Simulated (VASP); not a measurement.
# Au4C in VASP: further runs

The runs below take Au4C through single point, with PBEsol.

Everything below comes from runs of VASP 6.6.1. Logs are shortened: lines on timing, memory, paths and dates and some standing lists are left out, and cuts for length are marked.

### 1 The cell of the first run

The cell holds a slab with vacuum, 5 atoms: a = 2.865 Å, b = 2.865 Å, c = 26.186 Å, α = 90.00°, β = 90.00°, γ = 120.00°.

### 2 Single point, PBEsol

The input, INCAR:

```
SYSTEM = Au4C
PREC = Accurate ; ENCUT = 520
EDIFF = 1E-7 ; ISMEAR = 0
SIGMA = 0.1 ; LREAL = .FALSE.
LASPH = .TRUE. ; NELM = 100
ALGO = Normal ; ISIF = 2
LWAVE = .FALSE. ; LCHARG = .FALSE.
LDIPOL = .TRUE. ; IDIPOL = 3
DIPOL = 0.5 0.5 0.506 ; GGA = PS
NBANDS = 32
```

The input, KPOINTS:

```
Automatic mesh
0
G
  12 12 1
  0 0 0
```

The input, POSCAR:

```
Au4C
1.0
    2.8651901233      0.0000000000      0.0000000000
   -1.4325950616      2.4813274334      0.0000000000
    0.0000000000      0.0000000000     26.1858669935
Au C
4 1
Direct
    0.3333333333      0.6666666667      0.3246025806
    0.6666666667      0.3333333333      0.4160751676
    0.3333333333      0.6666666667      0.5082514097
    0.6666666667      0.3333333333      0.6023265189
    0.6666666667      0.3333333333      0.6766758173
```

Potentials or basis: VASP PAW PBE potentials, release 64 (Au, C).

Started as:

```sh
$ cat potpaw_PBE.64/Au/POTCAR potpaw_PBE.64/C/POTCAR > POTCAR
$ mpirun -np 1 vasp_std > vasp.out
```

OUTCAR:

```text
SYSTEM = Au4C
   PREC = Accurate
   ENCUT = 520
   EDIFF = 1E-7
   ISMEAR = 0
   LREAL = .FALSE.
   LASPH = .TRUE.
   NELM = 100
   ISIF = 2
   GGA = PS

 ion  position               nearest neighbor table
   1  0.333  0.667  0.325-   2 2.91   2 2.91   2 2.91
   2  0.667  0.333  0.416-   1 2.91   1 2.91   1 2.91   3 2.93   3 2.93   3 2.93
   3  0.333  0.667  0.508-   2 2.93   2 2.93   2 2.93   4 2.97   4 2.97   4 2.97
   4  0.667  0.333  0.602-   5 1.95   3 2.97   3 2.97   3 2.97
   5  0.667  0.333  0.677-   4 1.95

  LATTYP: Found a hexagonal cell.
 ALAT       =     2.8651901233
 C/A-ratio  =     9.1393121806

  Lattice vectors:

 A1 = (   2.8651901233,   0.0000000000,   0.0000000000)
 A2 = (  -1.4325950616,   2.4813274334,   0.0000000000)
 A3 = (   0.0000000000,   0.0000000000,  26.1858669935)

Analysis of symmetry for initial positions (statically):
=====================================================================
 Subroutine PRICEL returns:
 Original cell was already a primitive cell.

 Routine SETGRP: Setting up the symmetry group for a
 hexagonal supercell.

 Subroutine GETGRP returns: Found  6 space group operations
 (whereof  6 operations were pure point group operations)
 out of a pool of 24 trial point group operations.

The static configuration has the point symmetry C_3v.

Analysis of symmetry for dynamics (positions and initial velocities):
=====================================================================
 Subroutine PRICEL returns:
 Original cell was already a primitive cell.

 Routine SETGRP: Setting up the symmetry group for a
 hexagonal supercell.

 Subroutine GETGRP returns: Found  6 space group operations
 (whereof  6 operations were pure point group operations)
 out of a pool of 24 trial point group operations.

The dynamic configuration has the point symmetry C_3v.

 Subroutine INISYM returns: Found  6 space group operations
 (whereof  6 operations are pure point group operations),
 and found     1 'primitive' translations

----------------------------------------------------------------------------------------

                                     Primitive cell

  volume of cell :     186.1678

  direct lattice vectors                    reciprocal lattice vectors
     2.865190123  0.000000000  0.000000000     0.349016979  0.201505047  0.000000000
    -1.432595062  2.481327433  0.000000000     0.000000000  0.403010093  0.000000000
     0.000000000  0.000000000 26.185866993     0.000000000  0.000000000  0.038188539

  length of vectors
     2.865190123  2.865190123 26.185866993     0.403010093  0.403010093  0.038188539

  position of ions in fractional coordinates (direct lattice)
     0.333333333  0.666666667  0.324602581
     0.666666667  0.333333333  0.416075168
     0.333333333  0.666666667  0.508251410
     0.666666667  0.333333333  0.602326519
     0.666666667  0.333333333  0.676675817

  ion indices of the primitive-cell ions
   primitive index   ion index
                 1           1
                 2           2
                 3           3
                 4           4
                 5           5

----------------------------------------------------------------------------------------

 KPOINTS: Automatic mesh

Automatic generation of k-mesh.
 Grid dimensions read from file:
 generate k-points for:   12   12    1

 Generating k-lattice:

  Cartesian coordinates                     Fractional coordinates (reciprocal lattice)
     0.029084748  0.016792087  0.000000000     0.083333333  0.000000000  0.000000000
     0.000000000  0.033584174  0.000000000     0.000000000  0.083333333  0.000000000
     0.000000000  0.000000000  0.038188539     0.000000000  0.000000000  1.000000000

  Length of vectors
     0.033584174  0.033584174  0.038188539

  Shift w.r.t. Gamma in fractional coordinates (k-lattice)
     0.000000000  0.000000000  0.000000000

 Subroutine IBZKPT returns following result:
 ===========================================

 Found     19 irreducible k-points:

 Following reciprocal coordinates:
            Coordinates               Weight
  0.000000  0.000000  0.000000      1.000000
  0.083333  0.000000  0.000000      6.000000
  0.166667 -0.000000  0.000000      6.000000
  0.250000  0.000000  0.000000      6.000000
  0.333333 -0.000000  0.000000      6.000000
  0.416667 -0.000000  0.000000      6.000000
[... 11 lines left out ...]
  0.333333  0.250000  0.000000     12.000000
  0.333333  0.333333  0.000000      2.000000
   k-points           NKPTS =     19   k-points in BZ     NKDIM =     19   number of bands    NBANDS=     32
   number of dos      NEDOS =    301   number of ions     NIONS =      5
   total plane-waves  NPLWV = 112896
   dimension x,y,z NGX =    24 NGY =   24 NGZ =  196
   dimension x,y,z NGXF=    48 NGYF=   48 NGZF=  392
   ions per type =               4   1
   NGX,Y,Z   is equivalent  to a cutoff of  13.93, 13.93, 12.44 a.u.
   NGXF,Y,Z  is equivalent  to a cutoff of  27.85, 27.85, 24.89 a.u.
 SYSTEM =  Au4C
   PREC   = accura    normal or accurate (medium, high low for compatibility)
   ISTART =      0    job   : 0-new  1-cont  2-samecut
   ICHARG =      2    charge: 1-file 2-atom 10-const
   ISPIN  =      1    spin polarized calculation?
   LNONCOLLINEAR =      F non collinear calculations
   LSORBIT =      F    spin-orbit coupling
   LASPH  =      T    aspherical Exc in radial PAW
   ENCUT  =  520.0 eV  38.22 Ry    6.18 a.u.   5.33  5.33 48.69*2*pi/ulx,y,z
   NELM   =    100;   NELMIN=  2; NELMDL= -5     # of ELM steps
   EDIFF  = 0.1E-06   stopping-criterion for ELM
   LREAL  =      F    real-space projection
   EDIFFG = 0.1E-05   stopping-criterion for IOM
   NSW    =      0    number of steps for IOM
   IBRION =     -1    ionic relax: 0-MD 1-quasi-New 2-CG
   NFREE  =      0    steps in history (QN), initial steepest desc. (CG)
   ISIF   =      2    stress and relaxation
   ISYM   =      2    0-nonsym 1-usesym 2-fastsym
   POTIM  = 0.5000    time-step for ionic-motion
   TEBEG  =    0.0;   TEEND  =   0.0 temperature during run
   PSTRESS=    0.0 pullay stress
   NELECT =      48.0000    total number of electrons
   NUPDOWN=      -1.0000    fix difference up-down
   EMIN   =  10.00;   EMAX   =-10.00  energy-range for DOS
   EFERMI =   0.00;   METHOD = LEGACY
   ISMEAR =     0;   SIGMA  =   0.10  broadening in eV -4-tet -1-fermi 0-gaus
   EFERMI_NEDOS =   21; number of points for ismear=-14 and -15
   IALGO  =     38    algorithm
   IMIX   =      4    mixing-type and parameters
     AMIX     =   0.40;   BMIX     =  1.00
     AMIX_MAG =   1.60;   BMIX_MAG =  1.00
  volume/ion in A,a.u.               =      37.23       251.26
  Fermi-wavevector in a.u.,A,eV,Ry     =   1.041966  1.969031 14.771766  1.085694
  Thomas-Fermi vector in A             =   2.176611
   LORBIT       =      0    0 simple, 1 ext, 2 COOP (PROOUT), +10 PAW based schemes
   GGA     = PS    functional components
   LHFCALC =     F    Hartree Fock is set to
   AEXX    =    0.0000 exact exchange contribution
   IVDW    =     0    specifies the selected vdW correction
   LEPSILON=     F    determine dielectric tensor
   LRPA    =     F    only Hartree local field effects (RPA)
 non-spin polarized calculation
 Gauss-broadening in eV      SIGMA  =   0.10
  energy-cutoff  :      520.00
  volume of cell :      186.17
 maximum number of plane-waves:      5043
 NGX is ok and might be reduce to    24
   NGX = 11   NGY = 11   NGZ = 97

 dipolmoment           0.000000      0.000000     -0.201718 electrons x Angstroem

 number of electron      48.0000004 magnetization

 dipolmoment           0.000000      0.000000      0.053601 electrons x Angstroem

 Free energy of the ion-electron system (eV)
  ---------------------------------------------------
  ext. energy  EPLUGINS =         0.00000000
  ---------------------------------------------------
  free energy    TOTEN  =       -19.42096895 eV

  energy without entropy =      -19.40261983  energy(sigma->0) =      -19.41179439

 E-fermi :   0.1079     XC(G=0):  -5.9633

 val. band max:        0.1002607633   @ k =   0.1667   0.1667   0.0000
 cond. band min:       0.1134224051   @ k =   0.4167   0.0833   0.0000
 fundamental gap:      0.0131616419
 Fermi energy:         0.1079469055

 k-point     1 :       0.0000    0.0000    0.0000
  band No.  band energies     occupation
      1     -11.7877      2.00000
      2      -9.2649      2.00000
      3      -8.3226      2.00000
      4      -7.7279      2.00000
      5      -7.1109      2.00000
      6      -5.3022      2.00000
[... 24 lines left out ...]
     31       6.3132      0.00000
     32       6.9346      0.00000

 k-point     2 :       0.0833    0.0000    0.0000
  band No.  band energies     occupation
      1     -11.6799      2.00000
      2      -9.0550      2.00000
      3      -8.1197      2.00000
      4      -7.5346      2.00000
      5      -6.9105      2.00000
      6      -5.3309      2.00000
[... 24 lines left out ...]
     31       6.4752      0.00000
     32       7.0963      0.00000

 k-point     3 :       0.1667   -0.0000    0.0000
  band No.  band energies     occupation
      1     -11.3755      2.00000
      2      -8.4670      2.00000
      3      -7.5732      2.00000
      4      -7.0412      2.00000
      5      -6.3990      2.00000
      6      -5.4665      2.00000
[... 24 lines left out ...]
     31       6.9586      0.00000
     32       7.5697      0.00000

 k-point     4 :       0.2500    0.0000    0.0000
  band No.  band energies     occupation
      1     -10.9274      2.00000
      2      -7.6818      2.00000
      3      -6.9927      2.00000
      4      -6.6246      2.00000
      5      -6.0141      2.00000
      6      -5.7373      2.00000
[... 479 lines left out ...]
     31       6.7129      0.00000
     32       7.2827      0.00000

 k-point    18 :       0.3333    0.2500    0.0000
  band No.  band energies     occupation
      1      -9.6183      2.00000
      2      -6.4913      2.00000
      3      -6.1053      2.00000
      4      -5.7738      2.00000
      5      -5.6900      2.00000
      6      -5.5144      2.00000
[... 24 lines left out ...]
     31       6.1611      0.00000
     32       6.5379      0.00000

 k-point    19 :       0.3333    0.3333    0.0000
  band No.  band energies     occupation
      1      -9.5353      2.00000
      2      -6.2108      2.00000
      3      -6.1730      2.00000
      4      -5.5655      2.00000
      5      -5.5304      2.00000
      6      -5.4513      2.00000
[... 24 lines left out ...]
     31       5.7984      0.00000
     32       6.5092      0.00000

------------------------ aborting loop because EDIFF is reached ----------------------------------------

 vacuum level on the upper side and lower side of the slab       (xc-potential included)         0.659        -0.775

  FORCE on cell =-STRESS in cart. coord.  units (eV):
  Direction    XX          YY          ZZ          XY          YZ          ZX
  --------------------------------------------------------------------------------------
  -------------------------------------------------------------------------------------
  Total       -3.7718316     -3.7718316      0.3880276     -0.0000000      0.0000000      0.0000000
  in kB      -32.4607388    -32.4607388      3.3394020     -0.0000000      0.0000000      0.0000000
  external PRESSURE =     -20.5273585 kB  Pullay stress =       0.0000000 kB

 VOLUME and BASIS-vectors are now :
 -----------------------------------------------------------------------------
  energy-cutoff  :      520.00
  volume of cell :      186.17
      direct lattice vectors                 reciprocal lattice vectors
     2.865190123  0.000000000  0.000000000     0.349016979  0.201505047  0.000000000
    -1.432595062  2.481327433  0.000000000     0.000000000  0.403010093  0.000000000
     0.000000000  0.000000000 26.185866993     0.000000000  0.000000000  0.038188539

 POSITION                                       TOTAL-FORCE (eV/Angst)
 -----------------------------------------------------------------------------------
     -0.00000      1.65422      8.50000         0.000000     -0.000000     -0.132673
      1.43260      0.82711     10.89529        -0.000000      0.000000      0.119337
     -0.00000      1.65422     13.30900        -0.000000     -0.000000      0.024994
      1.43260      0.82711     15.77244        -0.000000     -0.000000     -0.074438
      1.43260      0.82711     17.71934         0.000000      0.000000      0.062780
 -----------------------------------------------------------------------------------
    total drift:                               -0.000000     -0.000000     -0.000066

  FREE ENERGIE OF THE ION-ELECTRON SYSTEM (eV)
  ---------------------------------------------------
  free  energy   TOTEN  =       -19.4209689499 eV

  energy  without entropy=      -19.4026198271  energy(sigma->0) =      -19.41179439

 vacuum level on the upper side and lower side of the slab         6.812         5.382
```

Wall time 4.5 min (1 thread of Intel Xeon 6975P-C, shared host); peak memory 0.38 GiB.

Results:

* Free energy: -19.4210 eV
* Largest force: 0.133 eV/Å
* Band gap on the k mesh: zero (band 24 reaches 1.09 eV, above the bottom of band 25 at -1.95 eV)

Forces on the atoms (eV/Å):
```
Au   0.000  0.000 -0.133
Au   0.000  0.000  0.119
Au   0.000  0.000  0.025
Au   0.000  0.000 -0.074
C    0.000  0.000  0.063
```

Levels at points of the mesh, in eV from the Fermi level:
```
           k point  band 23  band 24  band 25  band 26  band 27  band 28
(0.00, 0.00, 0.00)    -2.22    -2.06    -2.06    -0.43     3.04     3.04
(0.50, 0.00, 0.00)     0.07     0.63     0.91     1.48     1.62     2.01
```

Caveat: the PAW data sets were made with another functional, which shifts forces and pressure a little; spin-orbit coupling is left out, which moves the levels of the heavy elements.

[end of part 1 of 2]
